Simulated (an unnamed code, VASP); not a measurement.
# Cd2SO: VASP beside the unnamed code

Wanted: the spread between two codes on one cell, functional and k mesh. The cell is invented: As first built, before any earlier steps moved the atoms: it takes the Cd2SeS structure with some of its atoms replaced by other elements, volume scaled by an estimate. It may not be a known or stable phase. The cell comes out of the VASP series on this material, whose earlier steps may have relaxed, scaled or displaced it; both programs get it as it stands.

Program: the unnamed code. Level of theory: plane waves, with VASP 6.6.1 beside it; band structure at r2SCAN. Results are calculated unless marked as measured.

## Step 1: Starting point

The structure is triclinic, space group P1 (No. 1). The conventional cell has a = 3.868 Å, b = 3.869 Å, c = 6.395 Å, α = 89.85°, β = 89.90°, γ = 60.05°. Cd has 1 O at 2.20 Å and 3 S at 2.49 Å nearest. Nearest to Cd lie 3 O at 2.30 to 2.31 Å and 1 S at 2.54 Å. Nearest to S lie 4 Cd at 2.49 to 2.54 Å. Nearest to O lie 4 Cd at 2.20 to 2.31 Å. As first built, before any earlier steps moved the atoms: sites of the Cd2SeS structure (space group 156) filled with other elements, volume scaled by an estimate. Farther neighbours and most contacts between anions are not listed.

## Step 2: unnamed code: band structure, r2SCAN

The unnamed code runs on its default PAW (the set named soft_2) files.

Levels along a path test the potential and the projectors away from the mesh points.

Contents of input.yaml:

```yaml
crystal:
  lattice:
    - [3.8711698625, -0.0008254752, 0.0017547921]
    - [-1.9362965715, 3.3497564552, -0.0053111635]
    - [0.0028588627, -0.0079679189, 6.3951459825]
  atoms:
    - { symbol: Cd, position: [0.9974317822, 0.9994323675, 0.4643145227] }
    - { symbol: Cd, position: [0.3299560326, 0.6618530284, 0.0321567231] }
    - { symbol: S, position: [0.3309716224, 0.667213362, 0.6347432857] }
    - { symbol: O, position: [0.9969445628, 0.9960072421, 0.1204494685] }
hamiltonian:
  xc: r2scan
  pseudopotentials: { kind: paw }
kpoints:
  mp_grid: { grid: [8, 8, 4] }
  band_path:
    path:
      - [0.0, 0.0, 0.5]
      - [0.0, 0.0, 0.4]
      - [0.0, 0.0, 0.26667]
      - [0.0, 0.0, 0.13333]
      - [0.0, 0.0, 0.0]
      - [-0.1, 0.0, 0.0]
      - [-0.2, 0.0, 0.0]
      - [-0.33333, 0.0, 0.0]
      - [-0.46667, 0.0, 0.0]
      - [-0.43333, 0.0, 0.43333]
      - [-0.3, 0.0, 0.3]
      - [-0.16667, 0.0, 0.16667]
      - [-0.06667, 0.0, 0.06667]
      - [0.03333, -0.03333, 0.0]
      - [0.16667, -0.16667, 0.0]
      - [0.3, -0.3, 0.0]
      - [0.43333, -0.43333, 0.0]
      - [0.46667, -0.46667, 0.46667]
      - [0.36667, -0.36667, 0.36667]
      - [0.23333, -0.23333, 0.23333]
      - [0.1, -0.1, 0.1]
      - [0.0, 0.0, 0.0]
      - [0.0, -0.13333, 0.0]
      - [0.0, -0.26667, 0.0]
      - [0.0, -0.36667, 0.0]
      - [0.0, -0.5, 0.0]
      - [0.0, -0.4, 0.4]
      - [0.0, -0.26667, 0.26667]
      - [0.0, -0.13333, 0.13333]
      - [0.0, 0.0, 0.0]
    npoints: 1
scf:
  occupations: { method: fermi_dirac, width: 0.05 }
  n_extra_bands: 8
output:
  forces: true
  stress: true
  eigenvalues: true
```

Launch:

```console
dft run input.yaml --threads 2 --pin off --max-ram 4608MiB --backend cpu --events-out ev --progress --plain --runs-dir out
```

Numbers of over 12 decimals in the logs are rounded to 6 here.

The program printed:

```text
scf.n_extra_bands = 8 over 26 filled bands (N_el = 52.0): the run solves 34 bands
Engine: dft, aarch64-unknown-linux-gnu
Pseudopotentials: kind: paw
Pseudopotential: Cd, paw, valence charge 20, recommended cutoff 500 eV (meta_gga), Cd.paw
Pseudopotential: S, paw, valence charge 6, recommended cutoff 500 eV (meta_gga), S.paw
Pseudopotential: O, paw, valence charge 6, recommended cutoff 500 eV (meta_gga), O.paw
Functional definition: r2SCAN
  parameter k0 = 0.174
  parameter k1 = 0.065
  parameter a1 = 4.9479
  exchange = r2scan_x(k0 = k0, k1 = k1, a1 = a1)
  correlation = r2scan_c
Crystal: 4 atoms, lattice volume = 82.919 Å³
Basis set: ecut = 500 eV, 2105 PW (Γ), exchange–correlation on 120×120×192 points (64 copies of the dense FFT grid, shifted against one another)
Bands: 34, of which v1, the nominal top of the filled ones, is band 26 counted from 1 (25 counted from 0)
Symmetry: 1 space group operations
Space group: P1 (ITA 1), of the structure as read, at distance tolerance 4.4e-5 Å
k-points: 132 of 256 (time reversal used)
Non-local potential: Cd, projectors of the file, l = 0: 3, l = 1: 2, l = 2: 2, l = 3: 1
Non-local potential: S, projectors of the file, l = 0: 2, l = 1: 2, l = 2: 2
Non-local potential: O, projectors of the file, l = 0: 2, l = 1: 2, l = 2: 1
PAW form: soft (Blöchl's): semilocal exchange-correlation on the pseudo side does not see the compensation charge
PAW frozen core: Cd, regenerated for the run's functional (the file was generated under x = pbe(κ = 0.804, μ = 0.219515), c = pbe(β = 0.066725))
PAW frozen core: S, regenerated for the run's functional (the file was generated under x = pbe(κ = 0.804, μ = 0.219515), c = pbe(β = 0.066725))
PAW frozen core: O, regenerated for the run's functional (the file was generated under x = pbe(κ = 0.804, μ = 0.219515), c = pbe(β = 0.066725))
PAW one-centre angular grid: Cd, 590 points (default); XC on 160 Gauss nodes
PAW one-centre angular grid: S, 302 points (default); XC on 160 Gauss nodes
PAW one-centre angular grid: O, 302 points (default); XC on 160 Gauss nodes
Initial density: superposition of atomic densities (neutral atoms: chi_scale 0, normalization atom), corrected by the library's trained network
Initial wavefunctions: pseudopotential atomic-orbital guess
Functional: x = r2scan, c = r2scan; τ floored in thin density (d = 2e-4 eV/Å³)
SCF iter   1: F=—  HF=-18011.707744 eV  |F-HF|=—  |Δ(HF+E_count)|=         —  Δρ=8.70e-3  dr2=5.98e-2  dr2_τ=6.81e-2  ethr=1.77e-3  ⟨swp⟩=6.0  Hψ=18475  notcnv=0  defer=60
preconditioner: auto → Resta (q_TF=auto, 2.524 Å⁻¹)  ε∞=4.1  [insulator: Δε(μ)=0.692 eV  Ē_g=13.934 eV  σ=0.050 eV  W_gap=0.83  n_scr=22 (ndim 8)  ℏωp=24.5 eV  f_vac=0.127  D(μ)=0.14/eV (n_scr^D=0)  ε∞_Penn≈4.1]
SCF iter   2: F=—  HF=-18011.732856 eV  |F-HF|=—  |Δ(HF+E_count)|=   2.51e-2  Δρ=4.85e-3  dr2=9.31e-3  dr2_τ=2.90e-3  ethr=1.15e-4  ⟨swp⟩=2.0  Hψ=8683  notcnv=0  defer=293
SCF iter   3: F=—  HF=-18011.733617 eV  |F-HF|=—  |Δ(HF+E_count)|=   7.61e-4  Δρ=2.32e-3  dr2=3.45e-3  dr2_τ=3.47e-4  ethr=1.79e-5  ⟨swp⟩=2.0  Hψ=6609  notcnv=0  defer=293
SCF iter   4: F=—  HF=-18011.733795 eV  |F-HF|=—  |Δ(HF+E_count)|=   1.78e-4  Δρ=4.95e-4  dr2=1.92e-4  dr2_τ=2.07e-5  ethr=6.64e-6  ⟨swp⟩=2.0  Hψ=5623  notcnv=0  defer=293
SCF iter   5: F=—  HF=-18011.733799 eV  |F-HF|=—  |Δ(HF+E_count)|=   4.48e-6  Δρ=1.42e-4  dr2=1.99e-5  dr2_τ=7.96e-7  ethr=3.70e-7  ⟨swp⟩=3.0  Hψ=7460  notcnv=0  defer=293
SCF iter   6: F=—  HF=-18011.733810 eV  |F-HF|=—  |Δ(HF+E_count)|=   1.07e-5  Δρ=3.94e-5  dr2=1.43e-6  dr2_τ=1.02e-7  ethr=3.83e-8  ⟨swp⟩=2.0  Hψ=6416  notcnv=0  defer=293
SCF iter   7: F=—  HF=-18011.733810 eV  |F-HF|=—  |Δ(HF+E_count)|=   8.37e-8  Δρ=1.11e-5  dr2=1.23e-7  dr2_τ=7.60e-9  ethr=2.74e-9  ⟨swp⟩=2.5  Hψ=6629  notcnv=0  defer=293
SCF iter   8: F=-18011.733810 eV  HF=-18011.733810 eV  |F-HF|=2.96e-9  |Δ(HF+E_count)|=   3.58e-8  Δρ=4.15e-6  dr2=1.24e-8  dr2_τ=7.29e-10  ethr=1.92e-10  ⟨swp⟩=9.0  Hψ=18853  notcnv=0
SCF 1 converged in 8 iterations: F = -18011.733810 eV  dr2 = 1.24e-8
  greatest PAW one-centre occupation: 1.002 electrons in one spin orbital (limit 2), on the Cd atom at site 1 (counted from 0), in its partial waves of l = 1
NSCF: frozen V_eff on 30 k-points
SCF converged after 8 iterations
Free energy (F): -18011.733810 eV
Harris-Foulkes:  -18011.733810 eV  (|F-HF|=2.96e-9)
Internal energy: -18011.732405 eV  (E = F + TS)
E sigma→0 (E₀):  -18011.733107 eV
Entropy (-TS):   -0.001405 eV (-0.351 meV/atom)
Fermi energy:    7.757424 eV
--- Per-component energies (eV) ---
  E_band       = -1028.268579
  E_kinetic    = 1291.404775
  E_local      = -7942.042615  (includes V_loc(G=0)·N_el)
  E_nonlocal   = 146.938363
  E_hartree    = 3643.180391
  E_xc         = -500.726566
  E_vxc        = -690.353906  (∫ρ·V_xc dr)
  E_paw        = -8982.839521  (= ΣΔE_a)
  E_vpaw       = -1166.338082  (= ΣTr[D̂ρ^β])
  E_aug_tail   = 0.000999  (compensation charges beyond the density's cutoff)
  E_vtau       = 45.756399  (kinetic-family band-sum trace: ∫τ·v_τ [+ j·A + Jᵃ·Aᵃ] dr)
  E_ewald      = -5666.376983
  E_core_change = -1.271249  (= ΣΔE_core)
  E_smearing   = -0.001405  (= −TS)
  E_closure    = 0.000000  (closes the sum)
  Σ components = -18011.733810   (vs F -18011.733810, Δ=0.00e0)
--- Forces (eV/Å), atoms counted from 1 ---
  atom   1  Cd     0.00098180    -0.00172629    -0.06213469
  atom   2  Cd     0.00025345     0.00402705     0.03393605
  atom   3  S      0.00105893    -0.00305032    -0.06240618
  atom   4  O     -0.00229298     0.00075062     0.09055979
  max |Σ_I F_I| component: 4.50e-5 eV/Å
--- Stress (GPa, compression-positive) ---
       -0.833022       0.000337      -0.002167
        0.000337      -0.829297       0.000734
       -0.002167       0.000734      -1.193637
  P = ⅓ Tr σ = -0.9520 GPa (-9.520 kbar)
--- Band table (eV; the first three rows and the last of 132) ---
  k-point 0: bands = [... 22 lower, 6.2770, 6.9281, 7.5893, 7.6788, 7.6821, 11.8983, 14.7679, 15.9831, ... 4 higher]
  k-point 1: bands = [... 22 lower, 6.3124, 6.3134, 7.6406, 7.6443, 8.6347, 11.6620, 14.0518, 15.9647, ... 4 higher]
  k-point 2: bands = [... 22 lower, 6.3512, 6.3521, 7.6002, 7.6044, 9.5811, 11.0917, 13.5222, 15.9524, ... 4 higher]
  k-point 131: bands = [... 22 lower, 5.5747, 5.7488, 6.1769, 6.6267, 10.8969, 12.1759, 13.1290, 14.3192, ... 4 higher]
```

The job ended after 47 s (2 threads of Arm Neoverse V1, shared host; peak memory 0.7 GiB; 94 s of CPU time).

## Step 3: VASP: band structure, r2SCAN

The same cell, functional, mesh and smearing now go to VASP, with its own data sets and cutoff.

Lines of VASP's logs that name or quote its potential files are left out.

Contents of INCAR:

```
SYSTEM = Cd2SO
PREC = Accurate
ENCUT = 520
EDIFF = 1E-06
NELM = 100
ISMEAR = -1
SIGMA = 0.05
LREAL = .FALSE.
ALGO = Normal
METAGGA = R2SCAN
LASPH = .TRUE.
NBANDS = 32
LORBIT = 11
LWAVE = .FALSE.
LCHARG = .FALSE.
KPAR = 2
```

Contents of POSCAR:

```
Cd2SO
1.0
    3.8711698625     -0.0008254752      0.0017547921
   -1.9362965715      3.3497564552     -0.0053111635
    0.0028588627     -0.0079679189      6.3951459825
Cd S O
2 1 1
Direct
    0.9974317822      0.9994323675      0.4643145227
    0.3299560326      0.6618530284      0.0321567231
    0.3309716224      0.6672133620      0.6347432857
    0.9969445628      0.9960072421      0.1204494685
```

Contents of KPOINTS:

```
Automatic mesh
0
Gamma
8 8 4
0 0 0
```

Contents of KPOINTS_OPT:

```
Line mode
16
Line-mode
Reciprocal
  0.00000000   0.00000000   0.50000000 X
  0.00000000   0.00000000   0.00000000 GAMMA

  0.00000000   0.00000000   0.00000000 GAMMA
 -0.50000000   0.00000000   0.00000000 Y

 -0.50000000   0.00000000   0.50000000 L
  0.00000000   0.00000000   0.00000000 GAMMA

  0.00000000   0.00000000   0.00000000 GAMMA
  0.50000000  -0.50000000   0.00000000 Z

  0.50000000  -0.50000000   0.50000000 N
  0.00000000   0.00000000   0.00000000 GAMMA

  0.00000000   0.00000000   0.00000000 GAMMA
  0.00000000  -0.50000000   0.00000000 M

  0.00000000  -0.50000000   0.50000000 R
  0.00000000   0.00000000   0.00000000 GAMMA
```

The projector-augmented-wave data sets are Cd, S and O (PBE family, release 64).

Launch:

```console
mpirun -np 2 vasp_std
```

The program printed:

```text
[banner, memory and clock lines left out]
running    2 mpi-ranks, on    1 nodes
 distrk:  each k-point on    1 cores,    2 groups
 distr:  one band on    1 cores,    1 groups

 POSCAR found type information on POSCAR CdS O
 POSCAR found :  3 types and       4 ions
|                                                                             |
|               ----> ADVICE to this user running VASP <----                  |
|                                                                             |
|     You enforced a specific xc type in the INCAR file but a different       |
|     [... a line on the potential file left out ...]
|     I HOPE YOU KNOW WHAT YOU ARE DOING!                                     |
|                                                                             |

 LDA part: xc-table for (None), standard interpolation
 POSCAR, INCAR and KPOINTS ok, starting setup
 FFT: planning ... GRIDC
 FFT: planning ... GRID_SOFT
 FFT: planning ... GRID
 WAVECAR not read
 entering main loop
       N       E                     dE             d eps       ncg     rms          rms(c)
DAV:   1     0.214492029705E+03    0.21449E+03   -0.18126E+04  8448   0.109E+03
DAV:   2    -0.571664279854E+02   -0.27166E+03   -0.25425E+03  9552   0.296E+02
DAV:   3    -0.705423508177E+02   -0.13376E+02   -0.13296E+02 10384   0.708E+01
DAV:   4    -0.706205740207E+02   -0.78223E-01   -0.78212E-01  9128   0.547E+00
DAV:   5    -0.706212679283E+02   -0.69391E-03   -0.69390E-03 10392   0.457E-01    0.127E+01
DAV:   6    -0.576200746862E+02    0.13001E+02   -0.83143E+00 10464   0.405E+01    0.133E+01
DAV:   7    -0.577021161523E+02   -0.82041E-01   -0.14920E+00 10088   0.809E+00    0.839E+00
DAV:   8    -0.577199935209E+02   -0.17877E-01   -0.45648E-01  9992   0.557E+00    0.157E+00
DAV:   9    -0.577090909947E+02    0.10903E-01   -0.96670E-02 10160   0.220E+00    0.592E-01
DAV:  10    -0.577068904039E+02    0.22006E-02   -0.12016E-02  9072   0.689E-01    0.294E-01
DAV:  11    -0.577070173920E+02   -0.12699E-03   -0.27611E-03  9912   0.370E-01    0.155E-01
DAV:  12    -0.577070032295E+02    0.14162E-04   -0.30473E-04  9896   0.125E-01    0.805E-02
DAV:  13    -0.577070132145E+02   -0.99850E-05   -0.16463E-04  9792   0.868E-02    0.210E-02
DAV:  14    -0.577070105981E+02    0.26164E-05   -0.14082E-05  9712   0.280E-02    0.117E-02
DAV:  15    -0.577070104851E+02    0.11307E-06   -0.12658E-06  7784   0.113E-02
   1 F= -.57707010E+02 E0= -.57706312E+02  d E =-.139789E-02
 Start KPOINTS_OPT (optional k-point list driver)
k-point batch [1-112\112]
       N       E                     dE             ncg
DAV:   1     0.108463537933E+05   -0.48602E+05     7168
DAV:   2    -0.196422061069E+05   -0.30489E+05     8088
DAV:   3    -0.211157433646E+05   -0.14735E+04     8576
DAV:   4    -0.211243344511E+05   -0.85911E+01     7760
DAV:   5    -0.211244126066E+05   -0.78156E-01     8808
DAV:   6    -0.211244139151E+05   -0.13085E-02     7856
DAV:   7    -0.211244139442E+05   -0.29071E-04     7888
DAV:   8    -0.211244139451E+05   -0.88911E-06     5168
```

OUTCAR, selected parts (step 3):

```text
ion  position               nearest neighbor table
   1  0.997  0.999  0.464-   4 2.20   3 2.49   3 2.49   3 2.49   2 3.55   2 3.55   2 3.56
   2  0.330  0.662  0.032-   4 2.30   4 2.31   4 2.31   3 2.54   1 3.55   1 3.55   1 3.56
   3  0.331  0.667  0.635-   1 2.49   1 2.49   1 2.49   2 2.54
   4  0.997  0.996  0.120-   1 2.20   2 2.30   2 2.31   2 2.31

  LATTYP: Found a triclinic cell.
 ALAT       =     3.8691266366
 B/A-ratio  =     0.9996306994
 C/A-ratio  =     1.6528669609
 COS(alpha) =     0.0017746857
 COS(beta)  =     0.0026751048
 COS(gamma) =     0.4992868050

 Subroutine GETGRP returns: Found  1 space group operations
 (whereof  1 operations were pure point group operations)

The static configuration has the point symmetry C_1 .

 Found    132 irreducible k-points:

   k-points           NKPTS =    132   k-points in BZ     NKDIM =    132   number of bands    NBANDS=     32

   dimension x,y,z NGX =    30 NGY =   30 NGZ =   48
   dimension x,y,z NGXF=    60 NGYF=   60 NGZF=   96

   ENCUT  =  520.0 eV  38.22 Ry    6.18 a.u.   7.20  7.19 11.89*2*pi/ulx,y,z

   NELECT =      36.0000    total number of electrons

 k-points in reciprocal lattice and weights: Automatic mesh
   0.00000000  0.00000000  0.00000000       0.004
   0.12500000  0.00000000  0.00000000       0.008
   0.25000000  0.00000000  0.00000000       0.008
   0.37500000  0.00000000  0.00000000       0.008
   0.50000000  0.00000000  0.00000000       0.004
   0.00000000  0.12500000  0.00000000       0.008
   0.12500000  0.12500000  0.00000000       0.008
   0.25000000  0.12500000  0.00000000       0.008
   0.37500000  0.12500000  0.00000000       0.008
[...]
0.37500000  0.50000000  0.50000000       0.008
   0.50000000  0.50000000  0.50000000       0.004

 average (electrostatic) potential at core
       1 -44.8017       2 -44.8587       3 -92.3040       4 -76.8701

 E-fermi :   1.0829

 k-point     1 :       0.0000    0.0000    0.0000
  band No.  band energies     occupation
    ...
     15      -0.4007      2.00000
     16       0.2555      2.00000
     17       0.9009      1.94884
     18       1.0052      1.65101
     19       1.0085      1.63138
     20       5.2292      0.00000
     21       8.1088      0.00000
     22       9.3215      0.00000
     23       9.3472      0.00000
     24      10.1615      0.00000
    ...

 k-point     2 :       0.1250    0.0000    0.0000
  band No.  band energies     occupation
    ...
     14      -0.9250      2.00000
     15      -0.5351      2.00000
     16       0.0961      2.00000
     17       0.2524      2.00000
     18       0.8702      1.97196
     19       1.7022      0.00001
     20       5.7964      0.00000
     21       8.0085      0.00000
     22       8.7343      0.00000
     23       9.5971      0.00000
    ...

 k-point     3 :       0.2500    0.0000    0.0000
  band No.  band energies     occupation
    ...
     14      -1.8006      2.00000
     15      -1.0283      2.00000
     16      -0.8582      2.00000
     17      -0.0170      2.00000
     18       0.5621      1.99994
     19       2.7816      0.00000
     20       6.3469      0.00000
     21       7.1839      0.00000
     22       8.4624      0.00000
     23       9.6072      0.00000
    ...

  Total       -0.1268770     -0.1229480     -0.2267619      0.0002945     -0.0002383     -0.0010299
  in kB       -2.4515560     -2.3756386     -4.3815626      0.0056897     -0.0046049     -0.0199004
  external PRESSURE =      -3.0695858 kB  Pullay stress =       0.0000000 kB

  energy-cutoff  :      520.00
  volume of cell :       82.92
      direct lattice vectors                 reciprocal lattice vectors
     3.871169862 -0.000825475  0.001754792     0.258351658  0.149337962  0.000070572
    -1.936296572  3.349756455 -0.005311164     0.000063497  0.298566459  0.000371965
     0.002858863 -0.007967919  6.395145982    -0.000070838  0.000206982  0.156368886

 POSITION                                       TOTAL-FORCE (eV/Angst)
 -----------------------------------------------------------------------------------
      1.92736      3.34333      2.96580         0.001230     -0.001421     -0.005707
     -0.00414      2.21652      0.20271         0.000133      0.004900      0.011108
     -0.00886      2.22967      4.05631         0.000751     -0.002891     -0.047001
      1.93112      3.33460      0.76675        -0.002114     -0.000587      0.041600
 -----------------------------------------------------------------------------------
    total drift:                                0.000436      0.000557     -0.001391

  FREE ENERGIE OF THE ION-ELECTRON SYSTEM (eV)
  ---------------------------------------------------
  free  energy   TOTEN  =       -57.7070104851 eV

  energy  without entropy=      -57.7056125911  energy(sigma->0) =      -57.70631154

 total charge
# of ion       s       p       d       tot
------------------------------------------
    1        0.408   0.343   9.596  10.348
    2        0.339   0.234   9.618  10.191
    3        1.316   2.445   0.000   3.761
    4        1.566   3.356   0.000   4.922
--------------------------------------------------
tot          3.629   6.379  19.214  29.222

[... 3 further parts left out ...]
```

Within 0.02 Å the cell has space group Cm; at a tight tolerance a small distortion makes it P1.

## Step 4: Differences

Known differences besides the PAW data sets themselves: VASP keeps PBE cores, the unnamed code makes them for the functional; the data sets hold 52 valence electrons in the unnamed code (default PAW (the set named soft_2) files) and 36 in VASP; the cutoff is 500 eV in the unnamed code and 520 eV in VASP. Total energies have different zeros and are not compared.

Both answers:

| quantity | unnamed code | VASP | difference |
| --- | --- | --- | --- |
| pressure (GPa) | -0.95 | -0.31 | -0.65 |

At this near-relaxed geometry the largest component of a force difference is 56 meV/Å. Levels from 3 eV below to 2 eV above the Fermi level differ by 6 meV r.m.s. and 14 meV at most; each VASP level is matched to the nearest of the unnamed code, which flatters the figure a little. The unnamed code's pressure holds a Pulay correction of 0.07 GPa; VASP's holds none.

## Step 5: Looking for the cause

The difference is large enough to ask for its cause, so further runs change the set-up of one program at a time, as the table lists.

| run | r.m.s. force difference (meV/Å) |
| --- | --- |
| as above | 23 |
| cores kept as stored, as VASP does | 23 |
| unnamed code's larger PAW set (cutoff 900 eV) | 23 |
| norm-conserving potentials (cutoff 1306 eV) | 23 |

Wall times of the further runs, in the table's order: the unnamed code 51 s, the unnamed code 1.9 min and the unnamed code 3.4 min, on 2 threads of Arm Neoverse V1, shared host.

## Step 6: What came out

```
r.m.s. force difference (band structure, r2SCAN) : 23 meV/Å
difference in pressure (band structure, r2SCAN)  : -0.65 GPa
```

The r.m.s. force difference is 23 meV/Å (band structure, r2SCAN), beyond the 12 meV/Å picked in this series as the mark of a large difference. For band structure, r2SCAN: no further run halves the r.m.s. force difference; only the unnamed code's side was varied, and the unnamed code's runs with other potentials lie closer to each other than to VASP, which for this quantity points to VASP's side; this was not tested here. Differences of this kind measure data sets and numerical settings, not the functional's error against experiment.

[Lines on the potential files, build, host, timing and source positions are cut from VASP's logs without a mark.]

[Logs are printed without paths, hosts, clocks, repeated set-up lines and the standing remarks that a program may print on its own settings, such as how far it seeks lower states.]

[Hosts, paths, dates, database ids (printed as entryN), source tags and the programs' standing remarks are cut or masked in the printed files.]
